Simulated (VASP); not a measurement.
Input of a VASP 6.6.1 run:

The input INCAR:

```
PREC = Accurate
ENCUT = 600
EDIFF = 1E-7
ISMEAR = -1
SIGMA = 0.05
LREAL = False
LASPH = True
NELM = 100
ALGO = Fast
ISIF = 3
LWAVE = False
LCHARG = False
ISPIN = 2
MAGMOM = 7 0 0 0 0
LORBIT = 11
LMAXMIX = 6
GGA = PE
IBRION = 2
NSW = 40
EDIFFG = -0.01
```

Contents of KPOINTS:

```
Automatic mesh
0
Gamma
  5 5 3
```

POSCAR

```
EuMg2Sb2
1.0
    4.6950000000      0.0000000000      0.0000000000
   -2.3475000000      4.0659892708      0.0000000000
    0.0000000000      0.0000000000      7.7240000000
Eu Sb Mg
1 2 2
Direct
    0.0000000000      0.0000000000      0.0000000000
    0.3333333333      0.6666666667      0.2529000000
    0.6666666667      0.3333333333      0.7471000000
    0.6666666667      0.3333333333      0.3692000000
    0.3333333333      0.6666666667      0.6308000000
```

Potentials or basis: VASP PAW PBE potentials, release 64 (Eu_2, Sb, Mg), 4f in core.

The run is started by

```console
$ cat potpaw_PBE.64/Eu_2/POTCAR potpaw_PBE.64/Sb/POTCAR potpaw_PBE.64/Mg/POTCAR > POTCAR
$ mpirun -np 1 vasp_std > vasp.out
```

Q: What does it give for the net moment?

A: 0.00 μB per cell.

Q: What does it give for the relaxed cell?

A: a = 4.720 Å, b = 4.720 Å, c = 7.689 Å, α = 90.00°, β = 90.00°, γ = 120.00°.

Step by step:
```
step  energy change (eV)  largest force (eV/Å)  pressure (GPa)  volume (Å³)
   1              0.0000                0.1775            0.42       147.45
   2             -0.0046                0.1073           -0.11       149.12
   3             -0.0046                0.0956           -0.19       149.40
   4             -0.0064                0.0661           -0.13       149.04
   5             -0.0077                0.0060            0.01       148.31
   6             -0.0077                0.0079            0.00       148.33
```

 Zero-point motion and thermal expansion aren't in these numbers.

Run time: the PBE cell relaxation behind this (5 atoms in its input) needed 9.9 min of wall time on one MPI rank of Intel Xeon Platinum 8259CL (Skylake/Cascade Lake). The host was shared, so the time is rough.
